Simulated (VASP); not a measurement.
# LiPb (R-3m) in VASP: further runs

LiPb is run at these levels: r2SCAN; tasks: single point.

Everything below comes from runs of VASP 6.6.1. Logs are shortened: lines on timing, memory, paths and dates and some standing lists are left out, and cuts for length are marked.

### 1 The cell of the first run

The structure is trigonal, space group R-3m (No. 166). The conventional cell has a = 5.112 Å, b = 5.112 Å, c = 6.343 Å, α = 90.00°, β = 90.00°, γ = 120.00°. Li (site symmetry -3m) has 8 Pb at 3.13 to 3.17 Å and 6 Li at 3.63 Å within 4.1 Å. Pb (site symmetry -3m) has 8 Li at 3.13 to 3.17 Å and 6 Pb at 3.63 Å within 4.1 Å.

### 2 Single point, r2SCAN (strain +0.025 along x and y, +0.025 along z)

POSCAR

```
LiPb
1.0
    2.5558377910      1.4756136366      2.1142367500
   -2.5558377910      1.4756136366      2.1142367500
    0.0000000000     -2.9512272733      2.1142367500
Li Pb
1 1
Direct
    0.5000000000      0.5000000000      0.5000000000
    0.0000000000      0.0000000000      0.0000000000
```

INCAR.step1

```
ALGO = Normal
EDIFF = 1E-4
ENCUT = 520
GGA = PE
ISMEAR = 0
LASPH = T
LCHARG = F
LREAL = F
LWAVE = T
NBANDS = 16
NELM = 100
PREC = Accurate
SIGMA = 0.15
```

INCAR.step2

```
ALGO = Normal
EDIFF = 1E-6
ENCUT = 520
ISIF = 2
ISMEAR = 0
ISTART = 1
LASPH = T
LCHARG = F
LMIXTAU = T
LREAL = F
LWAVE = F
METAGGA = R2SCAN
NBANDS = 16
NELM = 100
PREC = Accurate
SIGMA = 0.15
```

KPOINTS

```
k-points
0
Gamma
  12 12 12
```

Potentials or basis: VASP PAW PBE potentials, release 64 (Li_sv, Pb_d).

The run is started by

```console
$ cat potpaw_PBE.64/Li_sv/POTCAR potpaw_PBE.64/Pb_d/POTCAR > POTCAR
$ cp INCAR.step1 INCAR
$ mpirun -np 1 vasp_std > vasp.out
$ cp INCAR.step2 INCAR
$ mpirun -np 1 vasp_std > vasp.out
```

OUTCAR:

```text
EDIFF = 1E-6
   ENCUT = 520
   ISIF = 2
   ISMEAR = 0
   ISTART = 1
   LASPH = T
   LREAL = F
   METAGGA = R2SCAN
   NELM = 100
   PREC = Accurate

 ion  position               nearest neighbor table
   1  0.500  0.500  0.500-   2 3.13   2 3.13   2 3.13   2 3.13   2 3.13   2 3.13   2 3.17   2 3.17

   2  0.000  0.000  0.000-   1 3.13   1 3.13   1 3.13   1 3.13   1 3.13   1 3.13   1 3.17   1 3.17

  LATTYP: Found a trigonal (rhomboedric) cell.
 ALAT       =     3.6303910882
 COS(alpha) =     0.0087350608

  Lattice vectors:

 A1 = (   2.5558377910,   1.4756136366,   2.1142367500)
 A2 = (  -2.5558377910,   1.4756136366,   2.1142367500)
 A3 = (   0.0000000000,  -2.9512272733,   2.1142367500)

Analysis of symmetry for initial positions (statically):
=====================================================================
 Subroutine PRICEL returns:
 Original cell was already a primitive cell.

 Routine SETGRP: Setting up the symmetry group for a
 trigonal (rhombohedral) supercell.

 Subroutine GETGRP returns: Found 12 space group operations
 (whereof 12 operations were pure point group operations)
 out of a pool of 12 trial point group operations.

The static configuration has the point symmetry D_3d.

Analysis of symmetry for dynamics (positions and initial velocities):
=====================================================================
 Subroutine PRICEL returns:
 Original cell was already a primitive cell.

 Routine SETGRP: Setting up the symmetry group for a
 trigonal (rhombohedral) supercell.

 Subroutine GETGRP returns: Found 12 space group operations
 (whereof 12 operations were pure point group operations)
 out of a pool of 12 trial point group operations.

The dynamic configuration has the point symmetry D_3d.

 Subroutine INISYM returns: Found 12 space group operations
 (whereof 12 operations are pure point group operations),
 and found     1 'primitive' translations

----------------------------------------------------------------------------------------

                                     Primitive cell

  volume of cell :      47.8422

  direct lattice vectors                    reciprocal lattice vectors
     2.555837791  1.475613637  2.114236750     0.195630568  0.112947361  0.157661309
    -2.555837791  1.475613637  2.114236750    -0.195630568  0.112947361  0.157661309
     0.000000000 -2.951227273  2.114236750     0.000000000 -0.225894723  0.157661309

  length of vectors
     3.630391088  3.630391088  3.630391088     0.275473255  0.275473255  0.275473255

  position of ions in fractional coordinates (direct lattice)
     0.500000000  0.500000000  0.500000000
     0.000000000  0.000000000  0.000000000

  ion indices of the primitive-cell ions
   primitive index   ion index
                 1           1
                 2           2

----------------------------------------------------------------------------------------

 KPOINTS: k-points

Automatic generation of k-mesh.
 Grid dimensions read from file:
 generate k-points for:   12   12   12

 Generating k-lattice:

  Cartesian coordinates                     Fractional coordinates (reciprocal lattice)
     0.016302547  0.009412280  0.013138442     0.083333333  0.000000000  0.000000000
    -0.016302547  0.009412280  0.013138442     0.000000000  0.083333333  0.000000000
     0.000000000 -0.018824560  0.013138442     0.000000000  0.000000000  0.083333333

  Length of vectors
     0.022956105  0.022956105  0.022956105

  Shift w.r.t. Gamma in fractional coordinates (k-lattice)
     0.000000000  0.000000000  0.000000000

 Subroutine IBZKPT returns following result:
 ===========================================

 Found    189 irreducible k-points:

 Following reciprocal coordinates:
            Coordinates               Weight
  0.000000  0.000000  0.000000      1.000000
  0.083333  0.000000  0.000000      6.000000
  0.166667  0.000000 -0.000000      6.000000
  0.250000 -0.000000  0.000000      6.000000
  0.333333  0.000000 -0.000000      6.000000
  0.416667  0.000000  0.000000      6.000000
[... 16 lines left out ...]
  0.500000  0.166667 -0.000000     12.000000
 -0.416667  0.166667  0.000000     12.000000
 [... further k-points ...]
   k-points           NKPTS =    189   k-points in BZ     NKDIM =    189   number of bands    NBANDS=     16
   number of dos      NEDOS =    301   number of ions     NIONS =      2
   total plane-waves  NPLWV =  21952
   dimension x,y,z NGX =    28 NGY =   28 NGZ =   28
   dimension x,y,z NGXF=    56 NGYF=   56 NGZF=   56
   ions per type =               1   1
   NGX,Y,Z   is equivalent  to a cutoff of  12.82, 12.82, 12.82 a.u.
   NGXF,Y,Z  is equivalent  to a cutoff of  25.64, 25.64, 25.64 a.u.
 SYSTEM =  unknown system
   PREC   = accura    normal or accurate (medium, high low for compatibility)
   ISTART =      1    job   : 0-new  1-cont  2-samecut
   ICHARG =      0    charge: 1-file 2-atom 10-const
   ISPIN  =      1    spin polarized calculation?
   LNONCOLLINEAR =      F non collinear calculations
   LSORBIT =      F    spin-orbit coupling
   LASPH  =      T    aspherical Exc in radial PAW
   ENCUT  =  520.0 eV  38.22 Ry    6.18 a.u.   6.75  6.75  6.75*2*pi/ulx,y,z
   NELM   =    100;   NELMIN=  2; NELMDL=  0     # of ELM steps
   EDIFF  = 0.1E-05   stopping-criterion for ELM
   LREAL  =      F    real-space projection
   EDIFFG = 0.1E-04   stopping-criterion for IOM
   NSW    =      0    number of steps for IOM
   IBRION =     -1    ionic relax: 0-MD 1-quasi-New 2-CG
   NFREE  =      0    steps in history (QN), initial steepest desc. (CG)
   ISIF   =      2    stress and relaxation
   ISYM   =      2    0-nonsym 1-usesym 2-fastsym
   POTIM  = 0.5000    time-step for ionic-motion
   TEBEG  =    0.0;   TEEND  =   0.0 temperature during run
   PSTRESS=    0.0 pullay stress
   NELECT =      17.0000    total number of electrons
   NUPDOWN=      -1.0000    fix difference up-down
   EMIN   =  10.00;   EMAX   =-10.00  energy-range for DOS
   EFERMI =   0.00;   METHOD = LEGACY
   ISMEAR =     0;   SIGMA  =   0.15  broadening in eV -4-tet -1-fermi 0-gaus
   EFERMI_NEDOS =   21; number of points for ismear=-14 and -15
   IALGO  =     38    algorithm
   IMIX   =      4    mixing-type and parameters
     AMIX     =   0.40;   BMIX     =  1.00
     AMIX_MAG =   1.60;   BMIX_MAG =  1.00
  volume/ion in A,a.u.               =      23.92       161.43
  Fermi-wavevector in a.u.,A,eV,Ry     =   1.159545  2.191222 18.293634  1.344544
  Thomas-Fermi vector in A             =   2.296136
   LORBIT       =      0    0 simple, 1 ext, 2 COOP (PROOUT), +10 PAW based schemes
   METAGGA = R2SCAN    functional components
   LHFCALC =     F    Hartree Fock is set to
   AEXX    =    0.0000 exact exchange contribution
   IVDW    =     0    specifies the selected vdW correction
   LEPSILON=     F    determine dielectric tensor
   LRPA    =     F    only Hartree local field effects (RPA)
 non-spin polarized calculation
 Gauss-broadening in eV      SIGMA  =   0.15
  energy-cutoff  :      520.00
  volume of cell :       47.84
 maximum number of plane-waves:      1328
   NGX = 13   NGY = 13   NGZ = 13

 number of electron      16.9999987 magnetization

 Free energy of the ion-electron system (eV)
  ---------------------------------------------------
  ext. energy  EPLUGINS =         0.00000000
  ---------------------------------------------------
  free energy    TOTEN  =       -59.29612230 eV

  energy without entropy =      -59.28706985  energy(sigma->0) =      -59.29159608

 E-fermi :   4.8593     XC(G=0):  -9.8355

 val. band max:        4.8475928235   @ k =   0.5000   0.2500   0.0000
 cond. band min:       4.8770485313   @ k =  -0.2500   0.3333   0.2500
 fundamental gap:      0.0294557078
 Fermi energy:         4.8592744917

 k-point     1 :       0.0000    0.0000    0.0000
  band No.  band energies     occupation
      1     -43.7220      2.00000
      2     -12.5686      2.00000
      3     -12.5686      2.00000
      4     -12.3608      2.00000
      5     -12.3608      2.00000
      6     -12.3595      2.00000
[... 8 lines left out ...]
     15      18.0667      0.00000
     16      18.0667      0.00000

 k-point     2 :       0.0833    0.0000    0.0000
  band No.  band energies     occupation
      1     -43.7219      2.00000
      2     -12.5678      2.00000
      3     -12.5557      2.00000
      4     -12.3653      2.00000
      5     -12.3645      2.00000
      6     -12.3598      2.00000
[... 8 lines left out ...]
     15      17.6017      0.00000
     16      17.7629      0.00000

 k-point     3 :       0.1667    0.0000   -0.0000
  band No.  band energies     occupation
      1     -43.7217      2.00000
      2     -12.5655      2.00000
      3     -12.5205      2.00000
      4     -12.3777      2.00000
      5     -12.3767      2.00000
      6     -12.3588      2.00000
[... 8 lines left out ...]
     15      16.4708      0.00000
     16      17.0771      0.00000

 k-point     4 :       0.2500   -0.0000    0.0000
  band No.  band energies     occupation
      1     -43.7215      2.00000
      2     -12.5624      2.00000
      3     -12.4727      2.00000
      4     -12.3945      2.00000
      5     -12.3934      2.00000
      6     -12.3574      2.00000
[... 8 lines left out ...]
     15      15.7862      0.00000
     16      16.8083      0.00000

 k-point     5 :       0.3333    0.0000   -0.0000
  band No.  band energies     occupation
      1     -43.7213      2.00000
      2     -12.5593      2.00000
      3     -12.4254      2.00000
      4     -12.4112      2.00000
      5     -12.4099      2.00000
      6     -12.3559      2.00000
[... 8 lines left out ...]
     15      15.4697      0.00000
     16      15.8749      0.00000

 k-point     6 :       0.4167    0.0000    0.0000
  band No.  band energies     occupation
      1     -43.7211      2.00000
      2     -12.5570      2.00000
      3     -12.4234      2.00000
      4     -12.4222      2.00000
      5     -12.3907      2.00000
      6     -12.3548      2.00000
[... 8 lines left out ...]
     15      14.8555      0.00000
     16      15.0610      0.00000

 k-point     7 :       0.5000   -0.0000    0.0000
  band No.  band energies     occupation
      1     -43.7210      2.00000
      2     -12.5562      2.00000
      3     -12.4279      2.00000
      4     -12.4266      2.00000
      5     -12.3781      2.00000
      6     -12.3544      2.00000
[... 8 lines left out ...]
     15      14.2350      0.00000
     16      14.9122      0.00000

 k-point     8 :       0.0833    0.0833    0.0000
  band No.  band energies     occupation
      1     -43.7219      2.00000
      2     -12.5610      2.00000
      3     -12.5487      2.00000
      4     -12.3696      2.00000
      5     -12.3646      2.00000
      6     -12.3642      2.00000
[... 8 lines left out ...]
     15      17.2947      0.00000
     16      17.6848      0.00000

 k-point     9 :       0.1667    0.0833    0.0000
  band No.  band energies     occupation
      1     -43.7217      2.00000
      2     -12.5564      2.00000
      3     -12.5155      2.00000
      4     -12.3822      2.00000
      5     -12.3767      2.00000
      6     -12.3633      2.00000
[... 8 lines left out ...]
     15      16.4067      0.00000
     16      17.1322      0.00000
[... 172 lines left out ...]
 k-point    19 :       0.1667    0.1667    0.0000
  band No.  band energies     occupation
      1     -43.7215      2.00000
      2     -12.5407      2.00000
      3     -12.4931      2.00000
      4     -12.3955      2.00000
      5     -12.3758      2.00000
      6     -12.3751      2.00000
[... 8 lines left out ...]
     15      16.0349      0.00000
     16      16.7444      0.00000

 k-point    20 :       0.2500    0.1667   -0.0000
  band No.  band energies     occupation
      1     -43.7213      2.00000
      2     -12.5320      2.00000
      3     -12.4500      2.00000
      4     -12.4136      2.00000
      5     -12.3921      2.00000
      6     -12.3738      2.00000
[... 8 lines left out ...]
     15      16.1130      0.00000
     16      16.5604      0.00000

 k-point    21 :       0.3333    0.1667    0.0000
  band No.  band energies     occupation
      1     -43.7211      2.00000
      2     -12.5272      2.00000
      3     -12.4316      2.00000
      4     -12.4086      2.00000
      5     -12.4031      2.00000
      6     -12.3721      2.00000
[... 8 lines left out ...]
     15      15.6753      0.00000
     16      18.2317      0.00000

 k-point    22 :       0.4167    0.1667   -0.0000
  band No.  band energies     occupation
      1     -43.7210      2.00000
      2     -12.5243      2.00000
      3     -12.4445      2.00000
      4     -12.4206      2.00000
      5     -12.3713      2.00000
      6     -12.3681      2.00000
[... 8 lines left out ...]
     15      15.8174      0.00000
     16      17.4511      0.00000

 k-point    23 :       0.5000    0.1667   -0.0000
  band No.  band energies     occupation
      1     -43.7209      2.00000
      2     -12.5233      2.00000
      3     -12.4492      2.00000
      4     -12.4250      2.00000
      5     -12.3706      2.00000
      6     -12.3557      2.00000
[... 8 lines left out ...]
     15      16.3574      0.00000
     16      16.7172      0.00000

 k-point    24 :      -0.4167    0.1667    0.0000
  band No.  band energies     occupation
      1     -43.7210      2.00000
      2     -12.5243      2.00000
      3     -12.4442      2.00000
      4     -12.4206      2.00000
      5     -12.3714      2.00000
      6     -12.3682      2.00000
[... 8 lines left out ...]
     15      15.9713      0.00000
     16      17.2162      0.00000

 [... further k-points ...]
[... 5 lines left out ...]
  --------------------------------------------------------------------------------------
  -------------------------------------------------------------------------------------
  Total       -0.6691620     -0.6691620     -0.7739590      0.0000000      0.0000000      0.0000000
  in kB      -22.4094425    -22.4094425    -25.9189676      0.0000000      0.0000000      0.0000000
  external PRESSURE =     -23.5792842 kB  Pullay stress =       0.0000000 kB

 VOLUME and BASIS-vectors are now :
 -----------------------------------------------------------------------------
  energy-cutoff  :      520.00
  volume of cell :       47.84
      direct lattice vectors                 reciprocal lattice vectors
     2.555837791  1.475613637  2.114236750     0.195630568  0.112947361  0.157661309
    -2.555837791  1.475613637  2.114236750    -0.195630568  0.112947361  0.157661309
     0.000000000 -2.951227273  2.114236750     0.000000000 -0.225894723  0.157661309

 POSITION                                       TOTAL-FORCE (eV/Angst)
 -----------------------------------------------------------------------------------
      0.00000     -0.00000      3.17136        -0.000000      0.000000      0.000000
      0.00000      0.00000      0.00000         0.000000     -0.000000      0.000000
 -----------------------------------------------------------------------------------
    total drift:                               -0.000000     -0.000000      0.000000

  FREE ENERGIE OF THE ION-ELECTRON SYSTEM (eV)
  ---------------------------------------------------
  free  energy   TOTEN  =       -59.2961223028 eV

  energy  without entropy=      -59.2870698531  energy(sigma->0) =      -59.29159608
```

Run time: 3.6 min. Hardware: 1 thread of Intel Xeon 6975P-C (Granite Rapids), shared host; peak memory 0.27 GiB.

Results:

```
Free energy            : -59.2961 eV
Band gap on the k mesh : zero (an odd number of electrons rules out a gap without spin polarisation)
```

Caveat: the cell differs from its parent crystal (strain +0.025 along x and y, +0.025 along z); the cutoff is under 1.25 times the usual one of these potentials, so pressure, stress and relaxed cells hold a basis-set (Pulay) error; the PAW data sets were made with another functional, which shifts forces and pressure a little; spin-orbit coupling is left out, which moves the levels of the heavy elements.

(Continued in part 2 of 3.)

The gap in the log of VASP goes by the Fermi energy; the results here count the filled bands.